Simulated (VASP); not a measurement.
## Gap of SnS2 (Berndtite-2T), level by level

How does the gap of SnS2 (Berndtite-2T) depend on the functional? The levels: LDA, PBEsol, PBE, TB-mBJ, BLYP, HSE06, B3LYP, HSEsol, PBE0, PBE + SOC, HSE06 + SOC and TB-mBJ + SOC. LASPH is on for some levels and off for others; the table marks which. The start is a cell from a database of measured crystal structures.

Calculated with VASP 6.6.1; LDA; plane waves and PAW (Sn_d, S), in the first sound run; inputs show where later runs differ.

The database entry behind the starting cell differs from later determinations by our own check (c about 0.5 % short), so it need not match the best structure at ambient conditions.

## (1) Starting point

The structure is trigonal, space group P-3m1 (No. 164). Conventional cell: a = 3.639 Å, b = 3.639 Å, c = 5.868 Å, α = 90.00°, β = 90.00°, γ = 120.00°. Nearest to Sn lie 6 S at 2.56 Å. S has 3 Sn at 2.56 Å nearest. Farther neighbours and most contacts between anions are not listed.

Coordinates:

```xyz
3
Lattice="3.6390 0.0000 0.0000 -1.8195 3.1515 0.0000 0.0000 0.0000 5.8680" Properties=species:S:1:pos:R:3 pbc="T T T"
Sn    0.0000    0.0000    0.0000
S     0.0000    2.1010    1.4670
S     1.8195    1.0505    4.4010
```

## (2) Bands with LDA, k 4×4×3

Levels along the symmetry lines show where the bands peak and cross; KPOINTS_OPT computes them in the converged potential. LDA, the lowest rung, knows the local density alone.

INCAR

```
SYSTEM = SnS2
PREC = Accurate
ENCUT = 400
EDIFF = 1E-06
NELM = 100
ISMEAR = 0
SIGMA = 0.02
LREAL = .FALSE.
ALGO = Normal
GGA = CA
NBANDS = 26
LORBIT = 11
LWAVE = .FALSE.
LCHARG = .FALSE.
KPAR = 4
```

POSCAR

```
SnS2
1.0
    3.6390000000      0.0000000000      0.0000000000
   -1.8195000000      3.1514664444      0.0000000000
    0.0000000000      0.0000000000      5.8680000000
Sn S
1 2
Direct
    0.0000000000      0.0000000000      0.0000000000
    0.3333333333      0.6666666667      0.2500000000
    0.6666666667      0.3333333333      0.7500000000
```

KPOINTS

```
Automatic mesh
0
Gamma
4 4 3
0 0 0
```

KPOINTS_OPT

```
Line mode
16
Line-mode
Reciprocal
  0.00000000   0.00000000   0.00000000 GAMMA
  0.50000000   0.00000000   0.00000000 M

  0.50000000   0.00000000   0.00000000 M
  0.33333333   0.33333333   0.00000000 K

  0.33333333   0.33333333   0.00000000 K
  0.00000000   0.00000000   0.00000000 GAMMA

  0.00000000   0.00000000   0.00000000 GAMMA
  0.00000000   0.00000000   0.50000000 A

  0.00000000   0.00000000   0.50000000 A
  0.50000000   0.00000000   0.50000000 L

  0.50000000   0.00000000   0.50000000 L
  0.33333333   0.33333333   0.50000000 H

  0.33333333   0.33333333   0.50000000 H
  0.00000000   0.00000000   0.50000000 A

  0.50000000   0.00000000   0.50000000 L
  0.50000000   0.00000000   0.00000000 M

  0.33333333   0.33333333   0.00000000 K
  0.33333333   0.33333333   0.50000000 H
```

The projector-augmented-wave data sets are Sn_d and S (PBE family, release 64).

Started as:

```bash
$ mpirun -np 4 vasp_std
```

Numbers of over 12 decimals in the logs are rounded to 6 here.

Log:

```text
[banner, memory and clock lines left out]
running    4 mpi-ranks, on    1 nodes
 distrk:  each k-point on    1 cores,    4 groups
 distr:  one band on    1 cores,    1 groups

 POSCAR found type information on POSCAR SnS
 POSCAR found :  2 types and       3 ions
|                                                                             |
|               ----> ADVICE to this user running VASP <----                  |
|                                                                             |
|     You enforced a specific xc type in the INCAR file but a different       |
|     [... a line on the potential file left out ...]
|     I HOPE YOU KNOW WHAT YOU ARE DOING!                                     |
|                                                                             |

 LDA part: xc-table for (Slater(with rela. corr.)+CA(PZ))
 , standard interpolation
 POSCAR, INCAR and KPOINTS ok, starting setup
 FFT: planning ... GRIDC
 FFT: planning ... GRID_SOFT
 FFT: planning ... GRID
 WAVECAR not read
 entering main loop
       N       E                     dE             d eps       ncg     rms          rms(c)
DAV:   1     0.188452131489E+03    0.18845E+03   -0.97964E+03   514   0.988E+02
DAV:   2     0.849814455026E+01   -0.17995E+03   -0.16913E+03   520   0.321E+02
DAV:   3    -0.147400853307E+02   -0.23238E+02   -0.22937E+02   576   0.925E+01
DAV:   4    -0.155510809679E+02   -0.81100E+00   -0.80985E+00   560   0.189E+01
DAV:   5    -0.155729896114E+02   -0.21909E-01   -0.21904E-01   658   0.308E+00    0.804E+00
DAV:   6    -0.150956781163E+02    0.47731E+00   -0.74056E-01   686   0.869E+00    0.548E+00
DAV:   7    -0.150538132040E+02    0.41865E-01   -0.20855E-01   610   0.272E+00    0.161E+00
DAV:   8    -0.150497742538E+02    0.40390E-02   -0.22247E-02   672   0.115E+00    0.603E-01
DAV:   9    -0.150493776995E+02    0.39655E-03   -0.17455E-03   568   0.264E-01    0.148E-01
DAV:  10    -0.150493656017E+02    0.12098E-04   -0.21069E-04   600   0.693E-02    0.584E-02
DAV:  11    -0.150493698169E+02   -0.42151E-05   -0.17763E-05   538   0.224E-02    0.115E-02
DAV:  12    -0.150493696008E+02    0.21609E-06   -0.89274E-07   416   0.573E-03
   1 F= -.15049370E+02 E0= -.15049370E+02  d E =-.129257E-15
 Start KPOINTS_OPT (optional k-point list driver)
k-point batch [1-9\144]
       N       E                     dE             ncg
DAV:   1     0.405181917409E+03   -0.71377E+03      538
DAV:   2    -0.121851816782E+04   -0.16237E+04      504
DAV:   3    -0.142800360658E+04   -0.20949E+03      576
DAV:   4    -0.143516224292E+04   -0.71586E+01      584
DAV:   5    -0.143533952321E+04   -0.17728E+00      588
DAV:   6    -0.143534721785E+04   -0.76946E-02      612
DAV:   7    -0.143534759446E+04   -0.37661E-03      678
DAV:   8    -0.143534759647E+04   -0.20139E-05      538
DAV:   9    -0.143534759656E+04   -0.84117E-07      444
[...]
k-point batch [136-144\144]
       N       E                     dE             ncg
DAV:   1     0.256513290961E+03   -0.75541E+04      534
DAV:   2    -0.134970805747E+04   -0.16062E+04      516
DAV:   3    -0.155484375574E+04   -0.20514E+03      570
DAV:   4    -0.156184726928E+04   -0.70035E+01      544
DAV:   5    -0.156203695047E+04   -0.18968E+00      656
DAV:   6    -0.156204216189E+04   -0.52114E-02      584
DAV:   7    -0.156204253359E+04   -0.37170E-03      728
DAV:   8    -0.156204253502E+04   -0.14271E-05      512
DAV:   9    -0.156204253505E+04   -0.31415E-07      416
```

The job ended after 46 s (4 MPI ranks of AMD EPYC 7R43, shared host; peak memory 0.52 GiB; 3 min of CPU time).

Lines that name or quote the potential files are left out of all logs, and their timing lines are given in words.

Parts of OUTCAR (step 2):

```text
ion  position               nearest neighbor table
   1  0.000  0.000  0.000-   2 2.56   3 2.56   3 2.56   2 2.56   3 2.56   2 2.56
   2  0.333  0.667  0.250-   1 2.56   1 2.56   1 2.56
   3  0.667  0.333  0.750-   1 2.56   1 2.56   1 2.56

  LATTYP: Found a hexagonal cell.
 ALAT       =     3.6390000000
 C/A-ratio  =     1.6125309151

 Subroutine GETGRP returns: Found 12 space group operations
 (whereof 12 operations were pure point group operations)

The static configuration has the point symmetry D_3d.

 Found      9 irreducible k-points:

   k-points           NKPTS =      9   k-points in BZ     NKDIM =      9   number of bands    NBANDS=     26

   dimension x,y,z NGX =    24 NGY =   24 NGZ =   40
   dimension x,y,z NGXF=    48 NGYF=   48 NGZF=   80

   ENCUT  =  400.0 eV  29.40 Ry    5.42 a.u.   5.93  5.93  9.57*2*pi/ulx,y,z

   NELECT =      26.0000    total number of electrons

 k-points in reciprocal lattice and weights: Automatic mesh
   0.00000000  0.00000000  0.00000000       0.021
   0.25000000  0.00000000  0.00000000       0.125
   0.50000000  0.00000000  0.00000000       0.062
   0.25000000  0.25000000  0.00000000       0.125
   0.00000000  0.00000000  0.33333333       0.042
   0.25000000  0.00000000  0.33333333       0.125
   0.00000000  0.25000000  0.33333333       0.125
   0.50000000  0.00000000  0.33333333       0.125
   0.25000000  0.25000000  0.33333333       0.250

 average (electrostatic) potential at core
       1-101.4510       2 -85.6870       3 -85.6870

 E-fermi :   4.7325

 k-point     1 :       0.0000    0.0000    0.0000
  band No.  band energies     occupation
    ...
      9       3.9560      2.00000
     10       3.9560      2.00000
     11       4.2602      2.00000
     12       4.2602      2.00000
     13       4.6262      2.00000
     14       6.3903      0.00000
     15       8.0705      0.00000
     16       9.9130      0.00000
     17       9.9130      0.00000
     18      13.4762      0.00000
    ...

 k-point     2 :       0.2500    0.0000    0.0000
  band No.  band energies     occupation
    ...
      9       1.0514      2.00000
     10       2.3688      2.00000
     11       2.7039      2.00000
     12       4.4288      2.00000
     13       4.4816      2.00000
     14       7.1120      0.00000
     15       9.1308      0.00000
     16      10.6637      0.00000
     17      10.7832      0.00000
     18      11.6850      0.00000
    ...

 k-point     3 :       0.5000    0.0000    0.0000
  band No.  band energies     occupation
    ...
      9       0.1374      2.00000
     10       1.7901      2.00000
     11       1.9990      2.00000
     12       3.5121      2.00000
     13       4.3336      2.00000
     14       6.2127      0.00000
     15       8.9003      0.00000
     16      10.3841      0.00000
     17      10.6180      0.00000
     18      12.1439      0.00000
    ...

  Total        0.1028766      0.1028766     -0.3561454      0.0000000      0.0000000      0.0000000
  in kB        2.4493030      2.4493030     -8.4791642      0.0000000      0.0000000      0.0000000
  external PRESSURE =      -1.1935194 kB  Pullay stress =       0.0000000 kB

  energy-cutoff  :      400.00
  volume of cell :       67.30
      direct lattice vectors                 reciprocal lattice vectors
     3.639000000  0.000000000  0.000000000     0.274800769  0.158656298  0.000000000
    -1.819500000  3.151466444  0.000000000     0.000000000  0.317312596  0.000000000
     0.000000000  0.000000000  5.868000000     0.000000000  0.000000000  0.170415815

 POSITION                                       TOTAL-FORCE (eV/Angst)
 -----------------------------------------------------------------------------------
      0.00000      0.00000      0.00000         0.000000      0.000000      0.000000
     -0.00000      2.10098      1.46700        -0.000000      0.000000     -0.033408
      1.81950      1.05049      4.40100        -0.000000     -0.000000      0.033408
 -----------------------------------------------------------------------------------
    total drift:                               -0.000000      0.000000      0.000000

  FREE ENERGIE OF THE ION-ELECTRON SYSTEM (eV)
  ---------------------------------------------------
  free  energy   TOTEN  =       -15.0493696008 eV

  energy  without entropy=      -15.0493696008  energy(sigma->0) =      -15.04936960

 total charge
# of ion       s       p       d       tot
------------------------------------------
    1        1.025   1.079  10.160  12.264
    2        1.354   2.311   0.000   3.666
    3        1.354   2.311   0.000   3.666
--------------------------------------------------
tot          3.733   5.702  10.160  19.595

[... 3 further parts left out ...]
```

Spin-orbit coupling is off here; with elements this heavy it splits and shifts levels by tenths of an eV or more. The PAW data sets were made with PBE, though LDA sets exist; this is a small mismatch.

Numbers from this step:

```
SCF cycles                        : 12
electrons                         : 26
bands                             : 26
irreducible k-points              : 9
symmetry operations               : 12
free energy (TOTEN)               : -15.05 eV
Fermi energy                      : 4.732 eV
pressure                          : -0.1194 GPa
metallic                          : no
least gap on mesh and path        : 1.249 eV
least direct gap on mesh and path : 1.764 eV
valence top at k                  : 0.06667, 0.06667, 0
conduction bottom at k            : 0.5, 0, 0.3333
least direct gap at k             : 0, 0, 0
```

The electronic bands at the labelled points (eV, zero at the valence-band top; v1 is the highest filled band, c1 the lowest empty one):

| point | v4 | v3 | v2 | v1 | c1 | c2 | c3 | c4 |
| --- | --- | --- | --- | --- | --- | --- | --- | --- |
| Γ | -0.68 | -0.38 | -0.38 | -0.01 | 1.75 | 3.43 | 5.27 | 5.27 |
| 0.47 of the way | -2.12 | -1.85 | -0.17 | -0.15 | 2.57 | 4.45 | 5.99 | 6.01 |
| M | -2.85 | -2.64 | -1.13 | -0.31 | 1.57 | 4.26 | 5.74 | 5.98 |
| 0.53 of the way | -3.34 | -2.81 | -1.32 | -1.18 | 1.97 | 5.78 | 5.96 | 6.70 |
| K | -3.67 | -3.33 | -1.50 | -1.50 | 1.86 | 6.87 | 6.87 | 7.63 |
| 0.47 of the way | -3.50 | -1.47 | -1.34 | -0.23 | 2.60 | 5.67 | 5.74 | 6.35 |
| Γ | -0.68 | -0.38 | -0.38 | -0.01 | 1.75 | 3.43 | 5.27 | 5.27 |
| 0.47 of the way | -0.73 | -0.73 | -0.31 | -0.31 | 2.43 | 3.47 | 5.15 | 5.15 |
| A | -0.77 | -0.77 | -0.23 | -0.23 | 2.98 | 3.51 | 5.00 | 5.00 |
| 0.53 of the way | -1.87 | -1.73 | -1.35 | -0.45 | 2.10 | 4.94 | 6.12 | 6.38 |
| L | -2.47 | -1.88 | -0.79 | -0.68 | 1.33 | 4.47 | 5.33 | 6.25 |
| 0.53 of the way | -3.64 | -2.76 | -0.58 | -0.40 | 2.32 | 5.03 | 5.69 | 6.23 |
| H | -4.21 | -3.73 | -0.37 | -0.37 | 2.97 | 5.17 | 5.17 | 6.92 |
| 0.47 of the way | -2.83 | -1.94 | -0.86 | -0.82 | 2.65 | 5.19 | 6.24 | 6.26 |
| A | -0.77 | -0.77 | -0.23 | -0.23 | 2.98 | 3.51 | 5.00 | 5.00 |
| jump to L | -2.47 | -1.88 | -0.79 | -0.68 | 1.33 | 4.47 | 5.33 | 6.25 |
| 0.53 of the way | -2.57 | -2.49 | -0.80 | -0.47 | 1.31 | 4.34 | 6.08 | 6.33 |
| M | -2.85 | -2.64 | -1.13 | -0.31 | 1.57 | 4.26 | 5.74 | 5.98 |
| jump to K | -3.67 | -3.33 | -1.50 | -1.50 | 1.86 | 6.87 | 6.87 | 7.63 |
| 0.47 of the way | -3.95 | -3.51 | -0.98 | -0.98 | 2.32 | 6.04 | 6.04 | 7.32 |
| H | -4.21 | -3.73 | -0.37 | -0.37 | 2.97 | 5.17 | 5.17 | 6.92 |

Of the projections kept (Sn, S), the largest for each band there; the rest of the weight can lie on other orbitals:

| point | v4 | v3 | v2 | v1 | c1 | c2 | c3 | c4 |
| --- | --- | --- | --- | --- | --- | --- | --- | --- |
| Γ | S 0.80 | S 0.90 | S 0.90 | S 0.92 | S 0.56 | Sn 0.67 | Sn 0.82 | Sn 0.82 |
| M | S 0.77 | S 0.67 | S 0.87 | S 0.91 | S 0.51 | Sn 0.64 | Sn 0.53 | Sn 0.69 |
| K | S 0.67 | S 0.62 | S 0.92 | S 0.92 | S 0.54 | S 0.61 | S 0.61 | Sn 0.54 |
| Γ | S 0.80 | S 0.90 | S 0.90 | S 0.92 | S 0.56 | Sn 0.67 | Sn 0.82 | Sn 0.82 |
| A | S 0.81 | S 0.81 | S 0.90 | S 0.90 | S 0.58 | Sn 0.68 | Sn 0.86 | Sn 0.86 |
| L | S 0.65 | S 0.75 | S 0.89 | S 0.91 | S 0.52 | S 0.62 | Sn 0.81 | Sn 0.80 |

The gap is 1.25 eV, indirect.

[end of part 1 of 8]

[Lines on the potential files, build, host, timing and source positions are cut from VASP's logs without a mark.]

[Logs are printed without paths, hosts, clocks, repeated set-up lines and the standing remarks that a program may print on its own settings, such as how far it seeks lower states.]

[Hosts, paths, dates, database ids (printed as entryN), source tags and the programs' standing remarks are cut or masked in the printed files.]

[A measured line is paired with the nearest computed mode of its activity, which favours agreement.]

[In band tables of VASP the shares of atoms and orbitals are scaled to a sum of 1 inside the atoms' spheres.]
